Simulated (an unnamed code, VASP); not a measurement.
# Cross-check of SnS2 between VASP and the unnamed code, part 2 of 2

Wanted: the spread between two codes on one cell, functional and k mesh. The cell is taken from a series of runs on this material, whose earlier steps may have relaxed, scaled, displaced or heated it; both programs get it as it stands.

VASP 6.6.1 and the unnamed code.

So far: The starting structure; the unnamed code: relaxation of cell and atoms, PBEsol.

### Step 3. VASP: relaxation of cell and atoms, PBEsol

Level of this step: PBEsol; plane waves and PAW (Sn_d, S) (VASP).

The same cell, functional and mesh now go to VASP, with its own data sets.

Lines of VASP's logs that name or quote its potential files are left out.

Input file INCAR:

```
SYSTEM = SnS2
PREC = Accurate
ENCUT = 500
EDIFF = 1E-07
NELM = 120
ISMEAR = 0
SIGMA = 0.01
LREAL = .FALSE.
ALGO = Normal
GGA = PS
NBANDS = 32
LORBIT = 11
LWAVE = .FALSE.
LCHARG = .FALSE.
ISIF = 3
IBRION = 2
NSW = 80
EDIFFG = -0.005
LASPH = .TRUE.
GGA_COMPAT = .FALSE.
NELMIN = 4
EFERMI = MIDGAP
KPAR = 2
```

Input file POSCAR:

```
SnS2
1.0
    3.6511130000      0.0000000000      0.0000000000
   -1.8255570000      3.1619570000      0.0000000000
    0.0000000000      0.0000000000     12.1658270000
Sn S
2 4
Direct
    0.3333333719      0.6666665612      0.6250193267
    0.6666669020      0.3333334388      0.1250193678
    0.6666669020      0.3333334388      0.7461263423
    0.3333333719      0.6666665612      0.2461263834
    0.0000000000      0.0000000000      0.0038562935
    0.0000000000      0.0000000000      0.5038562524
```

Input file KPOINTS:

```
Automatic mesh
0
Gamma
9 9 2
0 0 0
```

PAW data sets: Sn_d and S (PBE family, release 64).

On the command line:

```bash
$ mpirun -np 2 vasp_std
```

Numbers of over 12 decimals in the logs are rounded to 6 here.

The log of the run:

```text
[banner, memory and clock lines left out]
running    2 mpi-ranks, on    1 nodes
 distrk:  each k-point on    1 cores,    2 groups
 distr:  one band on    1 cores,    1 groups

 POSCAR found type information on POSCAR SnS
 POSCAR found :  2 types and       6 ions
|                                                                             |
|               ----> ADVICE to this user running VASP <----                  |
|                                                                             |
|     You enforced a specific xc type in the INCAR file but a different       |
|     [... a line on the potential file left out ...]
|     I HOPE YOU KNOW WHAT YOU ARE DOING!                                     |
|                                                                             |

 LDA part: xc-table for (Slater+PW92), standard interpolation
 POSCAR, INCAR and KPOINTS ok, starting setup
 FFT: planning ... GRIDC
 FFT: planning ... GRID_SOFT
 FFT: planning ... GRID
 WAVECAR not read
 entering main loop
       N       E                     dE             d eps       ncg     rms          rms(c)
DAV:   1     0.508027636129E+03    0.50803E+03   -0.23748E+04  1624   0.191E+03
DAV:   2     0.475923969740E+02   -0.46044E+03   -0.44729E+03  1592   0.529E+02
DAV:   3    -0.255891021637E+02   -0.73181E+02   -0.71585E+02  1880   0.176E+02
DAV:   4    -0.293274594260E+02   -0.37384E+01   -0.37171E+01  1880   0.436E+01
DAV:   5    -0.294594278034E+02   -0.13197E+00   -0.13192E+00  2304   0.809E+00    0.120E+01
DAV:   6    -0.286139967054E+02    0.84543E+00   -0.16874E+00  2168   0.128E+01    0.824E+00
DAV:   7    -0.285595410130E+02    0.54456E-01   -0.74462E-01  2096   0.530E+00    0.113E+00
DAV:   8    -0.285415344583E+02    0.18007E-01   -0.12010E-01  2192   0.303E+00    0.961E-01
DAV:   9    -0.285418351225E+02   -0.30066E-03   -0.69763E-03  1984   0.474E-01    0.255E-01
DAV:  10    -0.285418214388E+02    0.13684E-04   -0.86727E-04  2280   0.267E-01    0.188E-01
DAV:  11    -0.285418606205E+02   -0.39182E-04   -0.24344E-04  1952   0.870E-02    0.399E-02
DAV:  12    -0.285418652952E+02   -0.46747E-05   -0.13091E-05  2112   0.228E-02    0.160E-02
DAV:  13    -0.285418675065E+02   -0.22113E-05   -0.90690E-06  2120   0.222E-02    0.764E-03
DAV:  14    -0.285418677330E+02   -0.22650E-06   -0.63843E-07  1688   0.584E-03    0.562E-03
DAV:  15    -0.285418678487E+02   -0.11574E-06   -0.84035E-08  1304   0.203E-03    0.445E-03
DAV:  16    -0.285418679779E+02   -0.12921E-06   -0.16451E-07  1376   0.178E-03    0.123E-03
DAV:  17    -0.285418679311E+02    0.46820E-07   -0.13582E-08  1264   0.822E-04
   1 F= -.28541868E+02 E0= -.28541868E+02  d E =-.285419E+02
[...]
2 F= -.28541887E+02 E0= -.28541887E+02  d E =-.193183E-04
[...]
3 F= -.28541897E+02 E0= -.28541897E+02  d E =-.294699E-04
[...]
4 F= -.28541909E+02 E0= -.28541909E+02  d E =-.117329E-04
[...]
5 F= -.28541917E+02 E0= -.28541917E+02  d E =-.200742E-04
[...]
6 F= -.28541929E+02 E0= -.28541929E+02  d E =-.113282E-04
 ZBRENT: can't locate minimum, use default step
 trial-energy change:   -0.000011  1 .order   -0.000012   -0.000012   -0.000011
 step:   3.3747(harm= 15.4286)  dis= 0.00142  next Energy=   -28.542028 (dE=-0.110E-03)
 bond charge predicted
       N       E                     dE             d eps       ncg     rms          rms(c)
DAV:   1    -0.285422040716E+02   -0.27532E-03   -0.16033E-02  1800   0.940E-01    0.105E-01
DAV:   2    -0.285420374883E+02    0.16658E-03   -0.11015E-03  2016   0.344E-01    0.538E-02
DAV:   3    -0.285419754480E+02    0.62040E-04   -0.99433E-05  2048   0.102E-01    0.319E-02
DAV:   4    -0.285419570674E+02    0.18381E-04   -0.43214E-05  2232   0.624E-02    0.894E-03
DAV:   5    -0.285419580146E+02   -0.94720E-06   -0.90531E-06  1856   0.234E-02    0.536E-03
DAV:   6    -0.285419584113E+02   -0.39675E-06   -0.44360E-07  1600   0.550E-03    0.110E-03
DAV:   7    -0.285419585762E+02   -0.16484E-06   -0.14324E-07  1184   0.468E-03    0.452E-04
DAV:   8    -0.285419585801E+02   -0.39099E-08   -0.29502E-08  1048   0.153E-03
   7 F= -.28541959E+02 E0= -.28541959E+02  d E =-.411049E-04
 curvature:  -4.66 expect dE=-0.323E-04 dE for cont linesearch -0.199E-04
 trial: gam=-0.19659 g(F)=  0.233E-06 g(S)=  0.669E-05 ort = 0.108E-04 (trialstep = 0.135E+01)
 search vector abs. value=  0.373E-05
 reached required accuracy - stopping structural energy minimisation
```

OUTCAR, selected parts (step 3):

```text
ion  position               nearest neighbor table
   1  0.333  0.667  0.625-   3 2.57   3 2.57   3 2.57   6 2.57   6 2.57   6 2.57
   2  0.667  0.333  0.125-   4 2.57   4 2.57   4 2.57   5 2.57   5 2.57   5 2.57
   3  0.667  0.333  0.746-   1 2.57   1 2.57   1 2.57
   4  0.333  0.667  0.246-   2 2.57   2 2.57   2 2.57
   5  0.000  0.000  0.004-   2 2.57   2 2.57   2 2.57
   6  0.000  0.000  0.504-   1 2.57   1 2.57   1 2.57

  LATTYP: Found a hexagonal cell.
 ALAT       =     3.6511130000
 C/A-ratio  =     3.3320872293

 Subroutine GETGRP returns: Found 12 space group operations
 (whereof  6 operations were pure point group operations)

The static configuration has the point symmetry C_3v.
 The point group associated with its full space group is C_6v.

 Found     24 irreducible k-points:

   k-points           NKPTS =     24   k-points in BZ     NKDIM =     24   number of bands    NBANDS=     32

   dimension x,y,z NGX =    28 NGY =   28 NGZ =   90
   dimension x,y,z NGXF=    56 NGYF=   56 NGZF=  180

   ENCUT  =  500.0 eV  36.75 Ry    6.06 a.u.   6.66  6.66 22.18*2*pi/ulx,y,z

   NELECT =      52.0000    total number of electrons

 k-points in reciprocal lattice and weights: Automatic mesh
   0.00000000  0.00000000  0.00000000       0.006
   0.11111111  0.00000000  0.00000000       0.037
   0.22222222  0.00000000  0.00000000       0.037
   0.33333333  0.00000000  0.00000000       0.037
   0.44444444  0.00000000  0.00000000       0.037
   0.11111111  0.11111111  0.00000000       0.037
   0.22222222  0.11111111  0.00000000       0.074
   0.33333333  0.11111111  0.00000000       0.074
   0.44444444  0.11111111  0.00000000       0.037
[...]
0.33333333  0.22222222  0.50000000       0.074
   0.33333333  0.33333333  0.50000000       0.012

 average (electrostatic) potential at core
       1-101.9294       2-101.9294       3 -86.1965       4 -86.1965       5 -86.1989
       6 -86.1990

 E-fermi :   4.8288

 k-point     1 :       0.0000    0.0000    0.0000
  band No.  band energies     occupation
    ...
     22       3.9529      2.00000
     23       3.9529      2.00000
     24       4.0486      2.00000
     25       4.0486      2.00000
     26       4.0879      2.00000
     27       6.1386      0.00000
     28       7.2245      0.00000
     29       7.7996      0.00000
     30       7.8979      0.00000
     31       9.4658      0.00000
    ...

 k-point     2 :       0.1111    0.0000    0.0000
  band No.  band energies     occupation
    ...
     22       3.4523      2.00000
     23       3.5069      2.00000
     24       4.0254      2.00000
     25       4.1024      2.00000
     26       4.1525      2.00000
     27       6.8070      0.00000
     28       7.2886      0.00000
     29       8.4683      0.00000
     30       8.4955      0.00000
     31       9.3621      0.00000
    ...

 k-point     3 :       0.2222    0.0000    0.0000
  band No.  band energies     occupation
    ...
     22       2.7358      2.00000
     23       2.8549      2.00000
     24       3.9561      2.00000
     25       4.0697      2.00000
     26       4.1415      2.00000
     27       6.7231      0.00000
     28       6.9703      0.00000
     29       8.7310      0.00000
     30       9.2492      0.00000
     31      10.1960      0.00000
    ...

  Total        0.0063993      0.0063993     -0.0273965     -0.0000000      0.0000000      0.0000000
  in kB        0.0731722      0.0731722     -0.3132633     -0.0000000      0.0000000      0.0000000
  external PRESSURE =      -0.0556396 kB  Pullay stress =       0.0000000 kB

  energy-cutoff  :      500.00
  volume of cell :      140.12
      direct lattice vectors                 reciprocal lattice vectors
     3.649303548  0.000000000 -0.000000000     0.274024889  0.158208367  0.000000000
    -1.824652274  3.160389968  0.000000000    -0.000000000  0.316416648 -0.000000000
    -0.000000000  0.000000000 12.149150848     0.000000000  0.000000000  0.082310279

 POSITION                                       TOTAL-FORCE (eV/Angst)
 -----------------------------------------------------------------------------------
      0.00000      2.10693      7.59347        -0.000000      0.000000     -0.000132
      1.82465      1.05346      1.51889         0.000000     -0.000000     -0.000132
      1.82465      1.05346      9.06736        -0.000000      0.000000      0.001159
      0.00000      2.10693      2.99279         0.000000     -0.000000      0.001159
      0.00000      0.00000      0.04428         0.000000     -0.000000     -0.001027
     -0.00000      0.00000      6.11885        -0.000000      0.000000     -0.001027
 -----------------------------------------------------------------------------------
    total drift:                               -0.000274      0.000361     -0.000109

  FREE ENERGIE OF THE ION-ELECTRON SYSTEM (eV)
  ---------------------------------------------------
  free  energy   TOTEN  =       -28.5419585801 eV

  energy  without entropy=      -28.5419585801  energy(sigma->0) =      -28.54195858

 reached required accuracy - stopping structural energy minimisation

 total charge
# of ion       s       p       d       tot
------------------------------------------
    1        1.021   1.057  10.149  12.227
    2        1.021   1.057  10.149  12.227
    3        1.360   2.315   0.000   3.675
    4        1.360   2.315   0.000   3.675
    5        1.360   2.314   0.000   3.674
    6        1.360   2.314   0.000   3.674
--------------------------------------------------
tot          7.481  11.373  20.298  39.151

[... 3 further parts left out ...]
```

CONTCAR:

```
SnS2
   1.00000000000000
     3.6493035480876284    0.0000000002863413   -0.0000000000000000
    -1.8246522735480408    3.1603899679537926    0.0000000000000000
    -0.0000000000000000    0.0000000000000000   12.1491508475946777
  Sn              S
     2     4
Direct
     0.3333333718999967    0.6666665612000031    0.6250203073281636
     0.6666669020000029    0.3333334387999969    0.1250203484281653
     0.6666669020000029    0.3333334387999969    0.7463372666396746
     0.3333333718999967    0.6666665612000031    0.2463373077396692
     0.0000000000000000    0.0000000000000000    0.0036443885321624
     0.0000000000000000    0.0000000000000000    0.5036443474321608
```

### Step 4. Side by side

Known differences besides the potentials themselves: fixed occupations in the unnamed code, narrow Gaussian smearing in VASP; the cutoff is 420 eV in the unnamed code and 500 eV in VASP; the unnamed code makes its cores anew for this functional, VASP keeps those of its PBE data sets; the unnamed code adds a Pulay correction to the stress that steers its cell, VASP none. Total energies have different zeros and are not compared.

Compared:

```
                                         quantity  unnamed   VASP  difference
                                      volume (Å³)  140.45  140.12     +0.24 %
edge a after relaxation, in the typed setting (Å)   3.651   3.649     +0.05 %
edge c after relaxation, in the typed setting (Å)  12.166  12.149     +0.14 %
```

### Step 5. What came out

| Item | Value |
| --- | --- |
| difference in volume (relaxation of cell and atoms, PBEsol) | 0.24 % |

The difference in volume is 0.24 % (relaxation of cell and atoms, PBEsol), within the 1.2 % picked in this series as the mark of a large difference, as far as the stopping tolerances let one tell. How closely two codes agree says nothing of how well the functional describes the real material.

[Lines on the potential files, build, host, timing and source positions are cut from VASP's logs without a mark.]

[Logs are printed without paths, hosts, clocks, repeated set-up lines and the standing remarks that a program may print on its own settings, such as how far it seeks lower states.]

[Hosts, paths, dates, database ids (printed as entryN), source tags and the programs' standing remarks are cut or masked in the printed files.]

[VASP runs that did not converge can be left out without a line of their own.]
